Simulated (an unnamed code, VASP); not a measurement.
# SiO2 in two plane-wave programs, part 2 of 2

One calculation is typed for both programs; each brings its own data sets. How far apart do they land? The cell is taken from a series of runs on this material, whose earlier steps may have relaxed, scaled, displaced or heated it; both programs get it as it stands.

VASP 6.6.1 and the unnamed code.

So far: Starting point; VASP: relaxation of cell and atoms, PBEsol.

## (3) the unnamed code: relaxation of cell and atoms, PBEsol

Level of this step: the unnamed code beside VASP: Kohn-Sham DFT, plane waves, PBEsol (unnamed code).

The unnamed code runs on its PAW soft_1 files.

The same cell, functional and mesh now go to the unnamed code.

input.yaml reads:

```yaml
crystal:
  lattice:
    - [4.949705659, 0.0, 0.0]
    - [-2.4748528295, 4.2865708419, 0.0]
    - [0.0, 0.0, 5.4422416418]
  atoms:
    - { symbol: Si, position: [0.5295673302, 0.5295673302, 0.0] }
    - { symbol: Si, position: [0.0, 0.4704326698, 0.6666666667] }
    - { symbol: Si, position: [0.4704326698, 0.0, 0.3333333333] }
    - { symbol: O, position: [0.2668160418, 0.4125625775, 0.7856153131] }
    - { symbol: O, position: [0.5874374225, 0.8542534643, 0.1189486464] }
    - { symbol: O, position: [0.1457465357, 0.7331839582, 0.4522819798] }
    - { symbol: O, position: [0.4125625775, 0.2668160418, 0.2143846869] }
    - { symbol: O, position: [0.7331839582, 0.1457465357, 0.5477180202] }
    - { symbol: O, position: [0.8542534643, 0.5874374225, 0.8810513536] }
kpoints:
  mp_grid: { grid: [6, 6, 4] }
hamiltonian:
  xc: pbesol
  pseudopotentials: { kind: paw, paw: { folder: soft_1 }, xc_functional: pbe }
scf:
  occupations: { method: fixed }
output:
  forces: true
  stress: true
  eigenvalues: true
basis:
  ecutwfc: 600.0
relax:
  adjacent_minimum: "off"
  f_tol: 0.001
  max_steps: 60
  cell: { stress_tol: 0.01 }
```

The run is started by

```bash
dft run input.yaml --threads 4 --pin off --max-ram 10240MiB --backend cpu --events-out ev --progress --plain --runs-dir out
```

Numbers of over 12 decimals in the logs are rounded to 6 here.

What it wrote:

```text
Engine: dft, aarch64-unknown-linux-gnu
Pseudopotentials: kind: paw
Pseudopotential: Si, paw, valence charge 4, recommended cutoff 420 eV (normal), soft_1/Si.paw
Pseudopotential: O, paw, valence charge 6, recommended cutoff 420 eV (normal), soft_1/O.paw
Functional definition: PBEsol
  exchange = pbesol_x
  correlation = pbesol_c
Crystal: 9 atoms, lattice volume = 115.469 Å³
Basis set: ecut = 600 eV, 3837 PW (Γ), exchange–correlation on 80×80×90 points (8 copies of the dense FFT grid, shifted against one another)
Bands: 33, of which v1, the nominal top of the filled ones, is band 24 counted from 1 (23 counted from 0)
Symmetry: 6 space group operations
Space group: P3121 (ITA 152), of the structure as read, at distance tolerance 4.9e-5 Å
k-points: 24 of 144 (time reversal used)
Non-local potential: Si, projectors of the file, l = 0: 2, l = 1: 2, l = 2: 1
Non-local potential: O, projectors of the file, l = 0: 2, l = 1: 2, l = 2: 1
PAW form: soft (Blöchl's): semilocal exchange-correlation on the pseudo side does not see the compensation charge
PAW frozen core: Si, regenerated for the run's functional, and the local potential with it (the file was generated under x = pbe(κ = 0.804, μ = 0.219515), c = pbe(β = 0.066725))
PAW frozen core: O, regenerated for the run's functional, and the local potential with it (the file was generated under x = pbe(κ = 0.804, μ = 0.219515), c = pbe(β = 0.066725))
PAW one-centre angular grid: Si, 110 points (default); XC on 64 Gauss nodes
PAW one-centre angular grid: O, 110 points (default); XC on 64 Gauss nodes
Initial density: superposition of atomic densities (chi_scale 0.1, normalization cell, long waves kept (reshape's long-wave potential 0.01 eV rms))
Initial wavefunctions: pseudopotential atomic-orbital guess
Functional: x = pbesol(κ = 0.804, μ = 0.123457), c = pbesol(β = 0.046)
SCF iter   1: F=—  HF=-5244.232453 eV  |F-HF|=—  |Δ(HF+E_count)|=         —  Δρ=1.22e-1  dr2=1.55e1  ethr=3.10e-3  ⟨swp⟩=4.8  Hψ=3494  notcnv=0  defer=144
preconditioner: auto → Resta (q_TF=auto, 2.357 Å⁻¹)  ε∞=2.8  [insulator: Δε(μ)=6.993 eV  Ē_g=17.833 eV  n_scr=22 (ndim 8)  ℏωp=23.9 eV  f_vac=0.005  ε∞_Penn≈2.8]
SCF iter   2: F=—  HF=-5239.996640 eV  |F-HF|=—  |Δ(HF+E_count)|=    4.24e0  Δρ=4.27e-2  dr2=8.70e-1  ethr=3.10e-3  ⟨swp⟩=3.0  Hψ=1808  notcnv=0  defer=141
SCF iter   3: F=—  HF=-5239.904150 eV  |F-HF|=—  |Δ(HF+E_count)|=   9.25e-2  Δρ=2.06e-2  dr2=2.74e-1  ethr=1.81e-3  ⟨swp⟩=2.0  Hψ=781  notcnv=0  defer=159
SCF iter   4: F=—  HF=-5239.900577 eV  |F-HF|=—  |Δ(HF+E_count)|=   3.57e-3  Δρ=1.53e-3  dr2=2.30e-3  ethr=5.70e-4  ⟨swp⟩=3.0  Hψ=1333  notcnv=0  defer=163
SCF iter   5: F=—  HF=-5239.905349 eV  |F-HF|=—  |Δ(HF+E_count)|=   4.77e-3  Δρ=2.93e-4  dr2=1.67e-4  ethr=4.79e-6  ⟨swp⟩=3.0  Hψ=1333  notcnv=0  defer=166
SCF iter   6: F=—  HF=-5239.905638 eV  |F-HF|=—  |Δ(HF+E_count)|=   2.89e-4  Δρ=8.54e-5  dr2=1.30e-5  ethr=3.48e-7  ⟨swp⟩=2.0  Hψ=1213  notcnv=0  defer=166
SCF iter   7: F=—  HF=-5239.905661 eV  |F-HF|=—  |Δ(HF+E_count)|=   2.35e-5  Δρ=1.52e-5  dr2=3.05e-7  ethr=2.71e-8  ⟨swp⟩=2.0  Hψ=1409  notcnv=0  defer=160
SCF iter   8: F=-5239.905662 eV  HF=-5239.905662 eV  |F-HF|=1.43e-8  |Δ(HF+E_count)|=   7.03e-7  Δρ=2.70e-6  dr2=9.04e-9  ethr=2.08e-10  ⟨swp⟩=16.2  Hψ=5479  notcnv=0
SCF 1 converged in 8 iterations: F = -5239.905662 eV  dr2 = 9.04e-9
  greatest PAW one-centre occupation: 0.859 electrons in one spin orbital (limit 2), on the O atom at site 7 (counted from 0), in its partial waves of l = 0
relax step   1: F+E_penalty+E_count = -5239.90566174 eV  Δ(F+E_penalty+E_count) = +0.000e0 eV  max|allowed force component| = 3.609e-4 eV/Å  Δτ_max = 0.0000 Å  P = -0.001 GPa  Ω = 115.469 Å³  (8 SCF iters, dr2 threshold 1.00e-7 eV, accepted)
Initial density: handed on by an earlier stage of this run
Initial wavefunctions: pseudopotential atomic-orbital guess (no wavefunctions were taken with the density)
iter 1 solved again at ethr=1.73e-7 eV; its pass at ethr=3.10e-3 eV (dr2=8.29e-5 eV) is discarded
SCF iter   1: F=—  HF=-5239.905660 eV  |F-HF|=—  |Δ(HF+E_count)|=         —  Δρ=3.38e-6  dr2=1.36e-8  ethr=1.73e-7  ⟨swp⟩=4.2  Hψ=5898  notcnv=0  defer=166
eigensolver tolerance schedule: the retry pair's looser diagonalisation over-reported the residual by 6071.45 of it (diagonalisation noise at 0.51 of the residual, at the tolerance the schedule requests for it); recorded, not acted on — ethr = c·dr2/N_el stays at c = 1.0e-1
preconditioner: auto → Resta (q_TF=auto, 2.357 Å⁻¹)  ε∞=3.1  [insulator: Δε(μ)=5.722 eV  Ē_g=16.698 eV  n_scr=22 (ndim 8)  ℏωp=23.9 eV  f_vac=0.111  ε∞_Penn≈3.1]
SCF iter   2: F=—  HF=-5239.905662 eV  |F-HF|=—  |Δ(HF+E_count)|=   1.36e-6  Δρ=1.89e-6  dr2=3.59e-9  ethr=2.84e-11  ⟨swp⟩=3.6  Hψ=1921  notcnv=0  defer=165
SCF iter   3: F=—  HF=-5239.905662 eV  |F-HF|=—  |Δ(HF+E_count)|=   5.00e-9  Δρ=8.93e-7  dr2=1.02e-9  ethr=7.48e-12  ⟨swp⟩=2.2  Hψ=1145  notcnv=0  defer=165
SCF iter   4: F=—  HF=-5239.905662 eV  |F-HF|=—  |Δ(HF+E_count)|=   2.70e-9  Δρ=2.73e-7  dr2=7.55e-11  ethr=2.13e-12  ⟨swp⟩=2.0  Hψ=1190  notcnv=0  defer=165
SCF iter   5: F=—  HF=-5239.905662 eV  |F-HF|=—  |Δ(HF+E_count)|=  1.44e-10  Δρ=7.87e-8  dr2=3.78e-12  ethr=1.00e-12  ⟨swp⟩=2.3  Hψ=903  notcnv=0  defer=165
SCF iter   6: F=-5239.905662 eV  HF=-5239.905662 eV  |F-HF|=9.09e-13  |Δ(HF+E_count)|=  4.55e-12  Δρ=9.99e-9  dr2=7.19e-14  ethr=1.00e-12  ⟨swp⟩=16.8  Hψ=5620  notcnv=0
SCF 2 converged in 6 iterations: F = -5239.905662 eV  dr2 = 7.19e-14
  greatest PAW one-centre occupation: 0.859 electrons in one spin orbital (limit 2), on the O atom at site 8 (counted from 0), in its partial waves of l = 0
relax step   2: F+E_penalty+E_count = -5239.90566175 eV  Δ(F+E_penalty+E_count) = -3.018e-9 eV  max|allowed force component| = 3.846e-4 eV/Å  Δτ_max = 0.0000 Å  P = -0.001 GPa  Ω = 115.469 Å³  stress off target by 3.91e-3 GPa  SCF on the basis re-selected at this cell (its energy is not comparable with the rows above)  (6 SCF iters)
basis re-selected at this cell: Δ(F+E_penalty+E_count) = -3.018e-9 eV, ΔP = -0.000 GPa vs the last step (what re-selecting the basis moved, of the pressure what is left beyond the Pulay correction that the steps carried, after the strain that the cell walked since its last selection, with what the two solves' SCF thresholds leave and, on support functions, any second-order correction that the steps lacked; it is no m [...]
SCF converged after 6 iterations
Free energy (F): -5239.905662 eV
Harris-Foulkes:  -5239.905662 eV  (|F-HF|=9.09e-13)
Internal energy: -5239.905662 eV  (E = F + TS)
E sigma→0 (E₀):  -5239.905662 eV
Fermi energy:    2.240427 eV
--- Per-component energies (eV) ---
  E_band       = -217.127921
  E_kinetic    = 1160.997839
  E_local      = -2939.440894  (includes V_loc(G=0)·N_el)
  E_nonlocal   = 383.004988
  E_hartree    = 1071.595787
  E_xc         = -594.762778
  E_vxc        = -691.397379  (∫ρ·V_xc dr)
  E_paw        = -2442.082961  (= ΣΔE_a)
  E_vpaw       = -273.485272  (= ΣTr[D̂ρ^β])
  E_aug_tail   = 0.001224  (compensation charges beyond the density's cutoff)
  E_ewald      = -1879.525276
  E_core_change = 0.306410  (= ΣΔE_core)
  E_smearing   = -0.000000  (= −TS)
  E_closure    = -0.000000  (closes the sum)
  Σ components = -5239.905662   (vs F -5239.905662, Δ=0.00e0)
--- Forces (eV/Å), atoms counted from 1 ---
  atom   1  Si    -0.00017110    -0.00029635     0.00000000
  atom   2  Si    -0.00017110     0.00029635    -0.00000000
  atom   3  Si     0.00034219     0.00000000     0.00000000
  atom   4  O      0.00011383    -0.00009259     0.00038462
  atom   5  O      0.00002327     0.00014487     0.00038462
  atom   6  O     -0.00013710    -0.00005229     0.00038462
  atom   7  O     -0.00013710     0.00005229    -0.00038462
  atom   8  O      0.00002327    -0.00014487    -0.00038462
  atom   9  O      0.00011383     0.00009259    -0.00038462
  max |Σ_I F_I| component: 6.07e-17 eV/Å
--- Stress (GPa, compression-positive) ---
        0.000997       0.000000       0.000000
        0.000000       0.000997       0.000000
        0.000000       0.000000      -0.003913
  P = ⅓ Tr σ = -0.0006 GPa (-0.006 kbar)
--- Band table (eV; the first three rows and the last of 24) ---
  k-point 0: bands = [... 20 lower, 1.2390, 1.5565, 1.9277, 1.9277, 7.9621, 11.2983, 11.2983, 11.7435, ... 5 higher]
  k-point 1: bands = [... 20 lower, 1.1661, 1.7073, 2.0179, 2.1428, 8.5609, 11.1556, 11.1946, 11.2549, ... 5 higher]
  k-point 2: bands = [... 20 lower, 1.0365, 2.0233, 2.0233, 2.1513, 9.9094, 9.9094, 11.0504, 11.7370, ... 5 higher]
  k-point 23: bands = [... 20 lower, 1.3167, 1.4848, 1.6672, 1.6672, 10.8632, 11.7563, 11.7563, 12.0608, ... 5 higher]
--- Relaxed structure (1 steps of the walk, 1 accepted, 1 SCFs on fresh bases) ---
  F+E_penalty+E_count = -5239.90566175 eV   max|allowed force component| = 3.846e-4 eV/Å   (the final SCF, on the basis selected at the relaxed cell)
  cell:  # Å, volume = 115.4695 Å³
    - [4.949706, 0.0, 0.0]
    - [-2.474853, 4.286571, 0.0]
    - [0.0, 0.0, 5.4422416418]
  atoms:
    - { symbol: Si, position: [0.529567, 0.529567, 0.0] }
    - { symbol: Si, position: [2.7755575615628914e-17, 0.4704326698, 0.666667] }
    - { symbol: Si, position: [0.470433, 0.0, 0.333333] }
    - { symbol: O, position: [0.2668160418, 0.4125625775, 0.7856153131] }
    - { symbol: O, position: [0.5874374225, 0.8542534643, 0.118949] }
    - { symbol: O, position: [0.145747, 0.7331839582, 0.452282] }
    - { symbol: O, position: [0.4125625775, 0.2668160418, 0.2143846869] }
    - { symbol: O, position: [0.7331839582, 0.1457465357, 0.547718] }
    - { symbol: O, position: [0.854253, 0.5874374225, 0.881051] }
```

Wall time 6.4 s (4 threads of Arm Neoverse V2, shared host); peak memory 0.5 GiB.

## (4) Comparison

Known differences besides the potentials themselves: fixed occupations in the unnamed code, narrow Gaussian smearing in VASP; the unnamed code makes its cores anew for this functional, VASP keeps those of its PBE data sets; the unnamed code adds a Pulay correction to the stress that steers its cell, VASP none. Total energies have different zeros and are not compared.

Compared:

| quantity | unnamed code | VASP | difference |
| --- | --- | --- | --- |
| volume (Å³) | 115.47 | 115.65 | -0.15 % |
| edge a after relaxation, in the typed setting (Å) | 4.950 | 4.952 | -0.04 % |
| edge c after relaxation, in the typed setting (Å) | 5.442 | 5.446 | -0.07 % |

## (5) VASP: zone-centre phonons, PBEsol

Second derivatives magnify differences that forces hide, and they need a tight electronic threshold.

INCAR reads:

```
SYSTEM = SiO2
PREC = Accurate
ENCUT = 600
EDIFF = 1E-08
NELM = 120
ISMEAR = 0
SIGMA = 0.01
LREAL = .FALSE.
ALGO = Normal
GGA = PS
NBANDS = 33
LORBIT = 11
LWAVE = .FALSE.
LCHARG = .FALSE.
ISIF = 2
IBRION = 8
LEPSILON = .TRUE.
LASPH = .TRUE.
GGA_COMPAT = .FALSE.
EFERMI = MIDGAP
KPAR = 2
```

POSCAR reads:

```
SiO2
1.0
    4.9497056590      0.0000000000      0.0000000000
   -2.4748528295      4.2865708419      0.0000000000
    0.0000000000      0.0000000000      5.4422416418
Si O
3 6
Direct
    0.5295673302      0.5295673302      0.0000000000
    0.0000000000      0.4704326698      0.6666666667
    0.4704326698      0.0000000000      0.3333333333
    0.2668160418      0.4125625775      0.7856153131
    0.5874374225      0.8542534643      0.1189486464
    0.1457465357      0.7331839582      0.4522819798
    0.4125625775      0.2668160418      0.2143846869
    0.7331839582      0.1457465357      0.5477180202
    0.8542534643      0.5874374225      0.8810513536
```

KPOINTS reads:

```
Automatic mesh
0
Gamma
6 6 4
0 0 0
```

The projector-augmented-wave data sets are Si and O (PBE family, release 64).

The run is started by

```bash
mpirun -np 2 vasp_std
```

What it wrote:

```text
[banner, memory and clock lines left out]
running    2 mpi-ranks, on    1 nodes
[...]
[... a notice as in an earlier step ...]

 LDA part: xc-table for (Slater+PW92), standard interpolation
 POSCAR, INCAR and KPOINTS ok, starting setup
[...]
entering main loop
       N       E                     dE             d eps       ncg     rms          rms(c)
DAV:   1     0.303436368044E+03    0.30344E+03   -0.27154E+04  1584   0.150E+03
DAV:   2    -0.615429595178E+02   -0.36498E+03   -0.35261E+03  2013   0.321E+02
DAV:   3    -0.824088111261E+02   -0.20866E+02   -0.20780E+02  2008   0.814E+01
DAV:   4    -0.826500817970E+02   -0.24127E+00   -0.24097E+00  1966   0.976E+00
[...]
DAV:  13    -0.740298844856E+02   -0.35103E-05   -0.16749E-05  1960   0.214E-02    0.384E-03
DAV:  14    -0.740298849811E+02   -0.49554E-06   -0.66932E-07  2000   0.463E-03    0.784E-04
DAV:  15    -0.740298849737E+02    0.73651E-08   -0.66643E-08  1976   0.133E-03
   1 F= -.74029885E+02 E0= -.74029885E+02  d E =0.000000E+00
[...]
RMM:  24    -0.370798506684E+00    0.54937E-10   -0.25446E-07 11955   0.605E-04    0.978E-08
 first order change of Fermi-energy   0.22388E+00
 force on displaced ion       4 direction 2 :  -1.452  -8.174  -4.532
 Born effective charge ion    4 direction 2 :  -0.079  -1.056  -0.131
 Linear response progress:
  Degree of freedom:   5/  5
       N       E                     dE             d eps       ncg     rms          rms(c)
RMM:   1    -0.379837778914E+00   -0.37984E+00    0.35002E-01  9743   0.313E+00
RMM:   2    -0.372450687963E+00    0.73871E-02   -0.90254E-03  8418   0.485E-01    0.278E-01
RMM:   3    -0.373185829723E+00   -0.73514E-03   -0.20013E-03  8590   0.205E-01    0.150E-01
RMM:   4    -0.375005135812E+00   -0.18193E-02   -0.15802E-03  8861   0.166E-01    0.428E-02
[...]
RMM:  13    -0.375030355882E+00    0.54071E-07   -0.37673E-08 10136   0.649E-04    0.236E-06
RMM:  14    -0.375030361371E+00   -0.54889E-08   -0.25366E-07 10262   0.645E-04    0.113E-06
RMM:  15    -0.375030360006E+00    0.13653E-08    0.46656E-08 10516   0.642E-04    0.645E-07
 first order change of Fermi-energy   0.91391E-01
 force on displaced ion       4 direction 3 : -23.609  -4.529 -24.715
 Born effective charge ion    4 direction 3 :  -0.787  -0.061  -1.712
 Born effective charges drift removed
 Linear response finished
```

From OUTCAR (step 5):

```text
  Total        0.1850162      0.1850162      0.2070347     -0.0000000      0.0000000      0.0000000
  in kB        2.5671613      2.5671613      2.8726750     -0.0000000      0.0000000      0.0000000
  external PRESSURE =       2.6689992 kB  Pullay stress =       0.0000000 kB

 POSITION                                       TOTAL-FORCE (eV/Angst)
 -----------------------------------------------------------------------------------
      1.31060      2.27003      0.00000         0.007994      0.013845     -0.000000
     -1.16425      2.01654      3.62816         0.007994     -0.013845     -0.000000
[...]
1.310601  2.270028  0.000000    -0.036780    0.023248    0.150457
     -1.164252  2.016543  3.628161     0.036780    0.023248    0.150454
      2.328503  0.000000  1.814081    -0.000000    0.086953   -0.300912
      0.299629  1.768479  4.275508    -0.425215   -0.043442   -0.317903
      0.793491  3.661818  0.647347    -0.130694    0.154572    0.155904
     -1.093120  3.142845  2.461428    -0.106470   -0.199497    0.161999
      1.381733  1.143726  1.166733     0.106468   -0.199494    0.161996
      3.268344  0.624753  2.980814     0.130697    0.154576    0.155906
      2.774482  2.518092  4.794894     0.425215   -0.043441   -0.317903

 MACROSCOPIC STATIC DIELECTRIC TENSOR IONIC CONTRIBUTION
 ------------------------------------------------------
           2.097041    -0.000000    -0.000000
          -0.000000     2.097041    -0.000000
          -0.000000    -0.000000     2.285818
 ------------------------------------------------------

[... 1 part as in an earlier step ...]

[... 1 further part left out ...]
```

## (6) the unnamed code: zone-centre phonons, PBEsol

The same cell, functional and mesh now go to the unnamed code.

The cell is taken from a series of runs on this material, whose earlier steps may have relaxed, scaled, displaced or heated it; both programs get it as it stands.

input.yaml: that of step 3 with these lines changed.

```diff
@@ -23,4 +23,2 @@
 output:
-  forces: true
-  stress: true
   eigenvalues: true
@@ -28,6 +26,5 @@
   ecutwfc: 600.0
-relax:
-  adjacent_minimum: "off"
-  f_tol: 0.001
-  max_steps: 60
-  cell: { stress_tol: 0.01 }
+phonons:
+  method: dfpt
+  dielectric: true
+  rigid_motions: translations
```

The run is started by

```bash
dft run input.yaml --threads 4 --pin off --max-ram 10240MiB --backend cpu --events-out ev --progress --plain --runs-dir out
```

What it wrote:

```text
[...]
Crystal: 9 atoms, lattice volume = 115.469 Å³
Basis set: ecut = 600 eV, 3837 PW (Γ), exchange–correlation on 80×80×90 points (8 copies of the dense FFT grid, shifted against one another)
Bands: 33, of which v1, the nominal top of the filled ones, is band 24 counted from 1 (23 counted from 0)
Symmetry: 6 space group operations
k-points: 76 of 144 (irreducible under 1 space group operation, time reversal used)
[...]
ω (cm⁻¹)  modes    IR ((D/Å)²/amu)
[...]
optical modes at Γ + LO–TO along q̂ = [0.0000, 1.0000, 0.0000]:
      ω (cm⁻¹)  modes    IR ((D/Å)²/amu)
[...]
optical modes at Γ + LO–TO along q̂ = [0.0000, 0.0000, 1.0000]:
      ω (cm⁻¹)  modes    IR ((D/Å)²/amu)
[...]
1044.52      2            85.2192
       1061.43      1             0.0000
       1135.99      2             1.0654
       1213.81      1            53.7558
[key lines of the parts left out:]
SCF converged after 10 iterations
Free energy (F): -5239.905662 eV
Fermi energy:    2.240428 eV
```

It took 1.8 min on 4 threads of Arm Neoverse V2, shared host; peak memory 2 GiB.

## (7) Comparison

The two programs side by side:

```csv
quantity,unnamed code,VASP,difference
ε∞ xx,2.49,2.47,+0.48 %
ε∞ yy,2.49,2.47,+0.48 %
ε∞ zz,2.52,2.51,+0.50 %
Born charge of Si1 (mean of the diagonal) (e),3.38,3.35,+0.03
Born charge of O4 (mean of the diagonal) (e),-1.69,-1.67,-0.02
optical mode 1 to 2 (cm⁻¹),120.4,120.2,+0.16 %
optical mode 3 (cm⁻¹),196.1,195.9,+0.09 %
optical mode 4 to 5 (cm⁻¹),248.5,248.3,+0.08 %
optical mode 6 (cm⁻¹),335.3,336.0,-0.20 %
optical mode 7 (cm⁻¹),340.5,342.0,-0.42 %
optical mode 8 to 9 (cm⁻¹),370.5,371.3,-0.20 %
optical mode 10 to 11 (cm⁻¹),420.8,422.4,-0.38 %
optical mode 12 (cm⁻¹),441.1,441.0,+0.03 %
optical mode 13 (cm⁻¹),465.2,465.5,-0.07 %
optical mode 14 to 15 (cm⁻¹),675.0,677.1,-0.30 %
optical mode 16 (cm⁻¹),756.8,760.6,-0.50 %
optical mode 17 to 18 (cm⁻¹),776.1,777.1,-0.13 %
optical mode 19 to 20 (cm⁻¹),1044.5,1058.7,-1.34 %
optical mode 21 (cm⁻¹),1052.0,1066.2,-1.33 %
optical mode 22 (cm⁻¹),1061.4,1075.5,-1.30 %
optical mode 23 to 24 (cm⁻¹),1136.0,1142.1,-0.54 %
```

Modes are paired by rising frequency, not by their patterns, so a pair may set unlike modes beside each other; they are those without the splitting of longitudinal modes.

## (8) Outcome

| Quantity | Value |
| --- | --- |
| difference in volume (relaxation of cell and atoms, PBEsol) | -0.15 % |
| r.m.s. difference of the optical zone-centre modes, each program's sorted by frequency (zone-centre phonons, PBEsol) | 6.2 cm⁻¹ |
| difference in optical mode 19 to 20 (zone-centre phonons, PBEsol) | -1.3 % |

What this shows: The difference in volume is -0.15 % (relaxation of cell and atoms, PBEsol), within the 1.2 % picked in this series as the mark of a large difference, as far as the stopping tolerances let one tell. Among the rows given in per cent, the largest difference of the zone-centre phonons, PBEsol pair is in optical mode 19 to 20, -1.3 %. How closely two codes agree says nothing of how well the functional describes the real material.

[Lines on the potential files, build, host, timing and source positions are cut from VASP's logs without a mark.]

[Logs are printed without paths, hosts, clocks, repeated set-up lines and the standing remarks that a program may print on its own settings, such as how far it seeks lower states.]

[Hosts, paths, dates, database ids (printed as entryN), source tags and the programs' standing remarks are cut or masked in the printed files.]

[VASP runs that did not converge can be left out without a line of their own.]
